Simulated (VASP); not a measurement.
# ZnAg (P4/mmm) in VASP: a series of runs, part 2 of 2

VASP 6.6.1. The steps go on from the part before.

## (3) Single point, r2SCAN

File POSCAR:

```
ZnAg
1.0
    3.0573096902      0.0000000000      0.0000000000
    0.0000000000      3.0573096902      0.0000000000
    0.0000000000      0.0000000000      3.3630406592
Zn Ag
1 1
Direct
    0.5000000000      0.5000000000      0.5000000000
    0.0000000000      0.0000000000      0.0000000000
```

File INCAR.step1:

```
SYSTEM = ZnAg
ALGO = Normal
EDIFF = 1E-4
ENCUT = 520
GGA = PE
ISMEAR = 0
LASPH = .TRUE.
LCHARG = .FALSE.
LREAL = .FALSE.
LWAVE = .TRUE.
NBANDS = 18
NELM = 100
PREC = Accurate
SIGMA = 0.15
```

File INCAR.step2:

```
SYSTEM = ZnAg
ALGO = Normal
EDIFF = 1E-6
ENCUT = 520
ISIF = 2
ISMEAR = 0
ISTART = 1
LASPH = .TRUE.
LCHARG = .TRUE.
LELF = .TRUE.
LMIXTAU = .TRUE.
LREAL = .FALSE.
LVHAR = .TRUE.
LWAVE = .FALSE.
METAGGA = R2SCAN
NBANDS = 18
NELM = 100
PREC = Accurate
SIGMA = 0.15
```

File KPOINTS:

```
k-points
0
G
  16 16 16
  0 0 0
```

Potentials or basis: VASP PAW PBE potentials, release 64 (Zn, Ag).

The run is started by

```sh
$ cat potpaw_PBE.64/Zn/POTCAR potpaw_PBE.64/Ag/POTCAR > POTCAR
$ cp INCAR.step1 INCAR
$ mpirun -np 1 vasp_std > vasp.out
$ cp INCAR.step2 INCAR
$ mpirun -np 1 vasp_std > vasp.out
```

OUTCAR:

```text
SYSTEM = ZnAg
   EDIFF = 1E-6
   ENCUT = 520
   ISIF = 2
   ISMEAR = 0
   ISTART = 1
   LASPH = .TRUE.
   LREAL = .FALSE.
   METAGGA = R2SCAN
   NELM = 100
   PREC = Accurate

 ion  position               nearest neighbor table
   1  0.500  0.500  0.500-   2 2.74   2 2.74   2 2.74   2 2.74   2 2.74   2 2.74   2 2.74   2 2.74

   2  0.000  0.000  0.000-   1 2.74   1 2.74   1 2.74   1 2.74   1 2.74   1 2.74   1 2.74   1 2.74

  LATTYP: Found a simple tetragonal cell.
 ALAT       =     3.0573096902
 C/A-ratio  =     1.1000000000

  Lattice vectors:

 A1 = (   3.0573096902,   0.0000000000,   0.0000000000)
 A2 = (   0.0000000000,   3.0573096902,   0.0000000000)
 A3 = (   0.0000000000,   0.0000000000,   3.3630406592)

Analysis of symmetry for initial positions (statically):
=====================================================================
 Subroutine PRICEL returns:
 Original cell was already a primitive cell.

 Routine SETGRP: Setting up the symmetry group for a
 simple tetragonal supercell.

 Subroutine GETGRP returns: Found 16 space group operations
 (whereof 16 operations were pure point group operations)
 out of a pool of 16 trial point group operations.

The static configuration has the point symmetry D_4h.

Analysis of symmetry for dynamics (positions and initial velocities):
=====================================================================
 Subroutine PRICEL returns:
 Original cell was already a primitive cell.

 Routine SETGRP: Setting up the symmetry group for a
 simple tetragonal supercell.

 Subroutine GETGRP returns: Found 16 space group operations
 (whereof 16 operations were pure point group operations)
 out of a pool of 16 trial point group operations.

The dynamic configuration has the point symmetry D_4h.

 Subroutine INISYM returns: Found 16 space group operations
 (whereof 16 operations are pure point group operations),
 and found     1 'primitive' translations

----------------------------------------------------------------------------------------

                                     Primitive cell

  volume of cell :      31.4348

  direct lattice vectors                    reciprocal lattice vectors
     3.057309690  0.000000000  0.000000000     0.327084954  0.000000000  0.000000000
     0.000000000  3.057309690  0.000000000     0.000000000  0.327084954  0.000000000
     0.000000000  0.000000000  3.363040659     0.000000000  0.000000000  0.297349958

  length of vectors
     3.057309690  3.057309690  3.363040659     0.327084954  0.327084954  0.297349958

  position of ions in fractional coordinates (direct lattice)
     0.500000000  0.500000000  0.500000000
     0.000000000  0.000000000  0.000000000

  ion indices of the primitive-cell ions
   primitive index   ion index
                 1           1
                 2           2

----------------------------------------------------------------------------------------

 KPOINTS: k-points

Automatic generation of k-mesh.
 Grid dimensions read from file:
 generate k-points for:   16   16   16

 Generating k-lattice:

  Cartesian coordinates                     Fractional coordinates (reciprocal lattice)
     0.020442810  0.000000000  0.000000000     0.062500000  0.000000000  0.000000000
     0.000000000  0.020442810  0.000000000     0.000000000  0.062500000  0.000000000
     0.000000000  0.000000000  0.018584372     0.000000000  0.000000000  0.062500000

  Length of vectors
     0.020442810  0.020442810  0.018584372

  Shift w.r.t. Gamma in fractional coordinates (k-lattice)
     0.000000000  0.000000000  0.000000000

 Subroutine IBZKPT returns following result:
 ===========================================

 Found    405 irreducible k-points:

 Following reciprocal coordinates:
            Coordinates               Weight
  0.000000  0.000000  0.000000      1.000000
  0.062500  0.000000  0.000000      4.000000
  0.125000  0.000000  0.000000      4.000000
  0.187500  0.000000  0.000000      4.000000
  0.250000  0.000000  0.000000      4.000000
  0.312500  0.000000  0.000000      4.000000
[... 16 lines left out ...]
  0.437500  0.125000  0.000000      8.000000
  0.500000  0.125000  0.000000      4.000000
 [... further k-points ...]
   k-points           NKPTS =    405   k-points in BZ     NKDIM =    405   number of bands    NBANDS=     18
   number of dos      NEDOS =    301   number of ions     NIONS =      2
   total plane-waves  NPLWV =  16128
   dimension x,y,z NGX =    24 NGY =   24 NGZ =   28
   dimension x,y,z NGXF=    48 NGYF=   48 NGZF=   56
   ions per type =               1   1
   NGX,Y,Z   is equivalent  to a cutoff of  13.05, 13.05, 13.84 a.u.
   NGXF,Y,Z  is equivalent  to a cutoff of  26.10, 26.10, 27.68 a.u.
 SYSTEM =  ZnAg
   PREC   = accura    normal or accurate (medium, high low for compatibility)
   ISTART =      1    job   : 0-new  1-cont  2-samecut
   ICHARG =      0    charge: 1-file 2-atom 10-const
   ISPIN  =      1    spin polarized calculation?
   LNONCOLLINEAR =      F non collinear calculations
   LSORBIT =      F    spin-orbit coupling
   LASPH  =      T    aspherical Exc in radial PAW
   ENCUT  =  520.0 eV  38.22 Ry    6.18 a.u.   5.68  5.68  6.25*2*pi/ulx,y,z
   NELM   =    100;   NELMIN=  2; NELMDL=  0     # of ELM steps
   EDIFF  = 0.1E-05   stopping-criterion for ELM
   LREAL  =      F    real-space projection
   EDIFFG = 0.1E-04   stopping-criterion for IOM
   NSW    =      0    number of steps for IOM
   IBRION =     -1    ionic relax: 0-MD 1-quasi-New 2-CG
   NFREE  =      0    steps in history (QN), initial steepest desc. (CG)
   ISIF   =      2    stress and relaxation
   ISYM   =      2    0-nonsym 1-usesym 2-fastsym
   POTIM  = 0.5000    time-step for ionic-motion
   TEBEG  =    0.0;   TEEND  =   0.0 temperature during run
   PSTRESS=    0.0 pullay stress
   NELECT =      23.0000    total number of electrons
   NUPDOWN=      -1.0000    fix difference up-down
   EMIN   =  10.00;   EMAX   =-10.00  energy-range for DOS
   EFERMI =   0.00;   METHOD = LEGACY
   ISMEAR =     0;   SIGMA  =   0.15  broadening in eV -4-tet -1-fermi 0-gaus
   EFERMI_NEDOS =   21; number of points for ismear=-14 and -15
   IALGO  =     38    algorithm
   IMIX   =      4    mixing-type and parameters
     AMIX     =   0.40;   BMIX     =  1.00
     AMIX_MAG =   1.60;   BMIX_MAG =  1.00
  volume/ion in A,a.u.               =      15.72       106.07
  Fermi-wavevector in a.u.,A,eV,Ry     =   1.475187  2.787699 29.608687  2.176177
  Thomas-Fermi vector in A             =   2.589867
   LORBIT       =      0    0 simple, 1 ext, 2 COOP (PROOUT), +10 PAW based schemes
   METAGGA = R2SCAN    functional components
   LHFCALC =     F    Hartree Fock is set to
   AEXX    =    0.0000 exact exchange contribution
   IVDW    =     0    specifies the selected vdW correction
   LEPSILON=     F    determine dielectric tensor
   LRPA    =     F    only Hartree local field effects (RPA)
 non-spin polarized calculation
 Gauss-broadening in eV      SIGMA  =   0.15
  energy-cutoff  :      520.00
  volume of cell :       31.43
 maximum number of plane-waves:       864
 NGX is ok and might be reduce to    24
   NGX = 11   NGY = 11   NGZ = 13

 number of electron      22.9999981 magnetization

 Free energy of the ion-electron system (eV)
  ---------------------------------------------------
  ext. energy  EPLUGINS =         0.00000000
  ---------------------------------------------------
  free energy    TOTEN  =       -30.31910727 eV

  energy without entropy =      -30.31287823  energy(sigma->0) =      -30.31599275

 E-fermi :   6.2989     XC(G=0): -13.0679

 val. band max:        6.2676394196   @ k =   0.3750   0.3125   0.0000
 cond. band min:       6.3083443377   @ k =   0.5000   0.2500   0.4375
 fundamental gap:      0.0407049180
 Fermi energy:         6.2989303307

 k-point     1 :       0.0000    0.0000    0.0000
  band No.  band energies     occupation
      1      -3.5485      2.00000
      2      -2.0378      2.00000
      3      -2.0219      2.00000
      4      -1.4464      2.00000
      5      -1.4464      2.00000
      6      -1.3216      2.00000
[... 10 lines left out ...]
     17      18.7080      0.00000
     18      25.3142      0.00000

 k-point     2 :       0.0625    0.0000    0.0000
  band No.  band energies     occupation
      1      -3.4767      2.00000
      2      -2.0222      2.00000
      3      -2.0043      2.00000
      4      -1.4495      2.00000
      5      -1.4406      2.00000
      6      -1.3252      2.00000
[... 10 lines left out ...]
     17      19.3404      0.00000
     18      25.2084      0.00000
[... 442 lines left out ...]
 k-point    24 :       0.5000    0.1250    0.0000
  band No.  band energies     occupation
      1      -1.6491      2.00000
      2      -1.5917      2.00000
      3      -1.5702      2.00000
      4      -1.5597      2.00000
      5      -1.3921      2.00000
      6      -0.0567      2.00000
[... 10 lines left out ...]
     17      16.9911      0.00000
     18      19.6607      0.00000

 [... further k-points ...]
[... 5 lines left out ...]
  --------------------------------------------------------------------------------------
  -------------------------------------------------------------------------------------
  Total       -0.2124447     -0.2124447     -0.2222017      0.0000000      0.0000000      0.0000000
  in kB      -10.8279336    -10.8279336    -11.3252308      0.0000000      0.0000000      0.0000000
  external PRESSURE =     -10.9936993 kB  Pullay stress =       0.0000000 kB

 VOLUME and BASIS-vectors are now :
 -----------------------------------------------------------------------------
  energy-cutoff  :      520.00
  volume of cell :       31.43
      direct lattice vectors                 reciprocal lattice vectors
     3.057309690  0.000000000  0.000000000     0.327084954  0.000000000  0.000000000
     0.000000000  3.057309690  0.000000000     0.000000000  0.327084954  0.000000000
     0.000000000  0.000000000  3.363040659     0.000000000  0.000000000  0.297349958

 POSITION                                       TOTAL-FORCE (eV/Angst)
 -----------------------------------------------------------------------------------
      1.52865      1.52865      1.68152         0.000000      0.000000      0.000000
      0.00000      0.00000      0.00000         0.000000      0.000000      0.000000
 -----------------------------------------------------------------------------------
    total drift:                                0.000000      0.000000     -0.000000

  FREE ENERGIE OF THE ION-ELECTRON SYSTEM (eV)
  ---------------------------------------------------
  free  energy   TOTEN  =       -30.3191072712 eV

  energy  without entropy=      -30.3128782262  energy(sigma->0) =      -30.31599275
```

Run time: 6.6 min. Hardware: 1 thread of Intel Xeon Platinum 8375C at 2.90GHz (Ice Lake), shared host; peak memory 0.34 GiB.

Results:

* Free energy: -30.3191 eV
* Pressure: -1.1 GPa
* Band gap on the k mesh: zero (an odd number of electrons rules out a gap without spin polarisation)

Caveat: the PAW data sets were made with another functional, which shifts forces and pressure a little.

## (4) Single point, r2SCAN

File POSCAR:

```
ZnAg
1.0
    3.6433358648      0.0000000000      0.0000000000
    0.0000000000      3.6433358648      0.0000000000
    0.0000000000      0.0000000000      2.3681683121
Zn Ag
1 1
Direct
    0.5000000000      0.5000000000      0.5000000000
    0.0000000000      0.0000000000      0.0000000000
```

File INCAR.step1:

```
PREC = Accurate ; ENCUT = 520
ISMEAR = 0 ; SIGMA = 0.15
LREAL = False ; LASPH = True
NELM = 60 ; NBANDS = 18
GGA = PE ; ALGO = Normal
EDIFF = 1E-4 ; LWAVE = True
LCHARG = False
```

File INCAR.step2:

```
PREC = Accurate ; ENCUT = 520
EDIFF = 1E-6 ; ISMEAR = 0
SIGMA = 0.15 ; LREAL = False
LASPH = True ; NELM = 60
ALGO = Normal ; ISIF = 2
LWAVE = False ; LCHARG = False
METAGGA = R2SCAN ; LMIXTAU = True
NBANDS = 18 ; ISTART = 1
```

File KPOINTS:

```
regular mesh
0
Gamma
  16 16 16
```

Potentials or basis: VASP PAW PBE potentials, release 64 (Zn, Ag).

The run is started by

```sh
$ cat potpaw_PBE.64/Zn/POTCAR potpaw_PBE.64/Ag/POTCAR > POTCAR
$ cp INCAR.step1 INCAR
$ mpirun -np 1 vasp_std > vasp.out
$ cp INCAR.step2 INCAR
$ mpirun -np 1 vasp_std > vasp.out
```

OUTCAR:

```text
PREC = Accurate
   ENCUT = 520
   EDIFF = 1E-6
   ISMEAR = 0
   LREAL = False
   LASPH = True
   NELM = 60
   ISIF = 2
   METAGGA = R2SCAN
   ISTART = 1

 ion  position               nearest neighbor table
   1  0.500  0.500  0.500-   2 2.84   2 2.84   2 2.84   2 2.84   2 2.84   2 2.84   2 2.84   2 2.84

   2  0.000  0.000  0.000-   1 2.84   1 2.84   1 2.84   1 2.84   1 2.84   1 2.84   1 2.84   1 2.84

  LATTYP: Found a simple tetragonal cell.
 ALAT       =     3.6433358648
 C/A-ratio  =     0.6500000000

  Lattice vectors:

[... 192 lines left out ...]
      5      -1.5691      2.00000
      6      -1.0498      2.00000
[... 481 lines left out ...]
      5      -1.0540      2.00000
      6      -1.0410      2.00000
[... 10 lines left out ...]
     17      24.3429      0.00000
     18      25.7726      0.00000

 [... further k-points ...]
[... 5 lines left out ...]
  --------------------------------------------------------------------------------------
  -------------------------------------------------------------------------------------
  Total       -0.1868662     -0.1868662     10.1166345      0.0000000      0.0000000      0.0000000
  in kB       -9.5242426     -9.5242426    515.6270122      0.0000000      0.0000000      0.0000000
  external PRESSURE =     165.5261756 kB  Pullay stress =       0.0000000 kB

 VOLUME and BASIS-vectors are now :
 -----------------------------------------------------------------------------
  energy-cutoff  :      520.00
  volume of cell :       31.43
      direct lattice vectors                 reciprocal lattice vectors
     3.643335865  0.000000000  0.000000000     0.274473734  0.000000000  0.000000000
     0.000000000  3.643335865  0.000000000     0.000000000  0.274473734  0.000000000
     0.000000000  0.000000000  2.368168312     0.000000000  0.000000000  0.422267283

 POSITION                                       TOTAL-FORCE (eV/Angst)
 -----------------------------------------------------------------------------------
      1.82167      1.82167      1.18408         0.000000      0.000000      0.000000
      0.00000      0.00000      0.00000         0.000000      0.000000      0.000000
 -----------------------------------------------------------------------------------
    total drift:                                0.000000      0.000000      0.000000

  FREE ENERGIE OF THE ION-ELECTRON SYSTEM (eV)
  ---------------------------------------------------
  free  energy   TOTEN  =       -29.4428298113 eV

  energy  without entropy=      -29.4367919822  energy(sigma->0) =      -29.43981090
```

OUTCAR.step1:

```text
PREC = Accurate
   ENCUT = 520
   ISMEAR = 0
   LREAL = False
   LASPH = True
[... 728 lines left out ...]
      1.82167      1.82167      1.18408         0.000000      0.000000      0.000000
      0.00000      0.00000      0.00000         0.000000      0.000000      0.000000
 -----------------------------------------------------------------------------------
    total drift:                                0.000000      0.000000      0.000000

  FREE ENERGIE OF THE ION-ELECTRON SYSTEM (eV)
  ---------------------------------------------------
  free  energy   TOTEN  =        -3.0148139810 eV

  energy  without entropy=       -3.0087110789  energy(sigma->0) =       -3.01176253
```

OSZICAR.step1:

```text
N       E                     dE             d eps       ncg     rms          rms(c)
DAV:   1     0.128348542597E+03    0.12835E+03   -0.11475E+04 15046   0.165E+03
DAV:   2     0.143588032226E+01   -0.12691E+03   -0.12142E+03 14734   0.310E+02
DAV:   3    -0.336104396306E+01   -0.47969E+01   -0.47674E+01 16110   0.674E+01
DAV:   4    -0.339920461325E+01   -0.38161E-01   -0.38150E-01 16146   0.539E+00
DAV:   5    -0.339961107305E+01   -0.40646E-03   -0.40645E-03 15708   0.570E-01    0.815E+00
DAV:   6    -0.304063407915E+01    0.35898E+00   -0.12949E+00 15526   0.151E+01    0.547E+00
DAV:   7    -0.302214384232E+01    0.18490E-01   -0.19926E-02 16430   0.175E+00    0.281E+00
DAV:   8    -0.301482546079E+01    0.73184E-02   -0.38979E-03 17630   0.661E-01    0.866E-02
DAV:   9    -0.301481398103E+01    0.11480E-04   -0.17210E-04 11594   0.156E-01
   1 F= -.30148140E+01 E0= -.30117625E+01  d E =-.610290E-02
```

It took 6.8 min on 1 thread of Intel Xeon Platinum 8375C at 2.90GHz (Ice Lake), shared host; peak memory 0.34 GiB.

Results:

* Free energy: -29.4428 eV
* Pressure: 16.6 GPa
* Band gap on the k mesh: zero (an odd number of electrons rules out a gap without spin polarisation)

Levels at points of the mesh, in eV from the Fermi level:
| k point | band 7 | band 8 | band 9 | band 10 | band 11 | band 12 | band 13 | band 14 | band 15 | band 16 |
| --- | --- | --- | --- | --- | --- | --- | --- | --- | --- | --- |
| (0.00, 0.00, 0.00) | -7.32 | -5.59 | -4.94 | -3.68 | -3.68 | 1.76 | 1.76 | 5.50 | 8.50 | 13.96 |
| (0.50, 0.00, 0.00) | -6.57 | -6.49 | -5.93 | -4.14 | -3.77 | -3.70 | 6.29 | 6.91 | 7.23 | 10.41 |
| (0.50, 0.50, 0.00) | -7.35 | -4.95 | -3.72 | -3.72 | -2.93 | -2.93 | -1.11 | -0.49 | 18.46 | 18.46 |
| (0.00, 0.00, 0.50) | -6.85 | -5.21 | -5.15 | -4.79 | -1.51 | 0.52 | 10.75 | 10.75 | 11.02 | 11.02 |
| (0.50, 0.00, 0.50) | -6.20 | -4.83 | -4.67 | -3.33 | -0.78 | 0.84 | 3.55 | 5.92 | 9.95 | 12.20 |
| (0.50, 0.50, 0.50) | -7.12 | -5.63 | -4.48 | -3.16 | 2.44 | 3.79 | 4.65 | 5.87 | 5.87 | 6.71 |

Caveat: the stress differs along the axes, from -1 to 52 GPa; the PAW data sets were made with another functional, which shifts forces and pressure a little.

## (5) The runs side by side

| cell | gap on the mesh (eV) | pressure (GPa) |
| --- | --- | --- |
| a = 3.245, b = 3.245, c = 2.985 Å, 2 atoms | none | -0.9 |
| a = 3.057, b = 3.057, c = 3.363 Å, 2 atoms | none | -1.1 |
| a = 3.643, b = 3.643, c = 2.368 Å, 2 atoms | none | 16.6 |

Alike in all rows: task single point; level r2SCAN; potentials or basis VASP PAW PBE potentials, release 64 (Zn, Ag); no spin polarisation; k mesh 16 × 16 × 16; cutoff (eV) 520; smearing gaussian 0.15 eV.

Caveats: the PAW data sets were made with another functional, which shifts forces and pressure a little; the stress differs along the axes, from -1 to 52 GPa (at least some runs).

Absolute energies hang on the potentials; compare differences alone.

The gap in the log of VASP goes by the Fermi energy; the results here count the filled bands.